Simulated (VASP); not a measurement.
# BaZnSbF: energy above the lowest point against volume scale, fitted and tested on a withheld row

System: BaZnSbF, 2 Ba, 2 Sb, 2 Zn and 2 F in the cell, space group P4/nmm. From the study “A VASP study of BaZnSbF (SCAN + D3): structure first, properties next”.

Method: SCAN with D3; plane waves and PAW (Ba_sv, Sb, Zn, F) (VASP 6.6.1). Settings shared by all rows: PAW release PBE 64, 5×5×2 k-mesh, ENCUT 520 eV, ISMEAR -1, SIGMA 0.05 eV. Semilocal functionals usually underestimate gaps. No search among competing phases was made, and a listed structure need not be the one stable at ambient conditions. All values are for a static lattice at zero temperature.

Results; the value marked ? is withheld:

```tsv
volume scale	energy above the lowest point (meV/atom)
0.94	?
0.96	7.79
0.98	2.06
1	0.00
1.02	1.49
1.04	6.42
1.06	13.69
```

**Question.** Fit the rows given and predict the energy above the lowest point at volume scale = 0.94.

**Law.** Energy against volume follows the Birch–Murnaghan form, which is a polynomial in the Eulerian strain: third order, a cubic in t = (V/1)^(−2/3) − 1. In symbols, E = c0 + c1 t + c2 t² + c3 t³, with energy above the lowest point in meV/atom.

**Fit.** Least squares on 6 rows gives c0 = 0.040043, c1 = 8.8299, c2 = 9803.02 and c3 = 3584.11.

```tsv
volume scale	t	computed	fit	computed − fit
0.96	0.027588	7.79	7.820	-0.030
0.98	0.01356	2.06	1.971	0.089
1	0	0.00	0.040	-0.040
1.02	-0.013115	1.49	1.602	-0.112
1.04	-0.025808	6.42	6.280	0.140
1.06	-0.038101	13.69	13.736	-0.046
```

The slope vanishes at t = -4.50e-4, so the minimum lies at V = 1 × (1 + t)^(−3/2) = 1.001.

Shape and fractional positions are held, so this modulus can lie above that of a cell free to relax.

**Prediction.** At volume scale = 0.94, t = 0.042113, so the law predicts 18.065 meV/atom. The computed value is 17.23 meV/atom, 0.835 below the prediction. The row lies beyond the fitted rows, so this is an extrapolation. The miss is 9.7 times the rms residual of the fit, 0.086.

So the prediction fails: the law follows the fitted rows but not this one.

Wall times in the study that this comes from, which may hold more runs than are used here (VASP, SCF, SCAN with dispersion, BaZnSbF, 8 atoms, k-mesh 5×5×2, cutoff 520 eV): 7 runs, 42 to 63 s each, on 4 MPI ranks of Intel Xeon 6975P-C (Granite Rapids), shared host.

[Lines on the potential files, build, host, timing and source positions are cut from VASP's logs without a mark.]

[Logs are printed without paths, hosts, clocks, repeated set-up lines and the standing remarks that a program may print on its own settings, such as how far it seeks lower states.]

[Hosts, paths, dates, database ids (printed as entryN), source tags and the programs' standing remarks are cut or masked in the printed files.]

[A measured line is paired with the nearest computed mode of its activity, which favours agreement.]

[In band tables of VASP the shares of atoms and orbitals are scaled to a sum of 1 inside the atoms' spheres.]
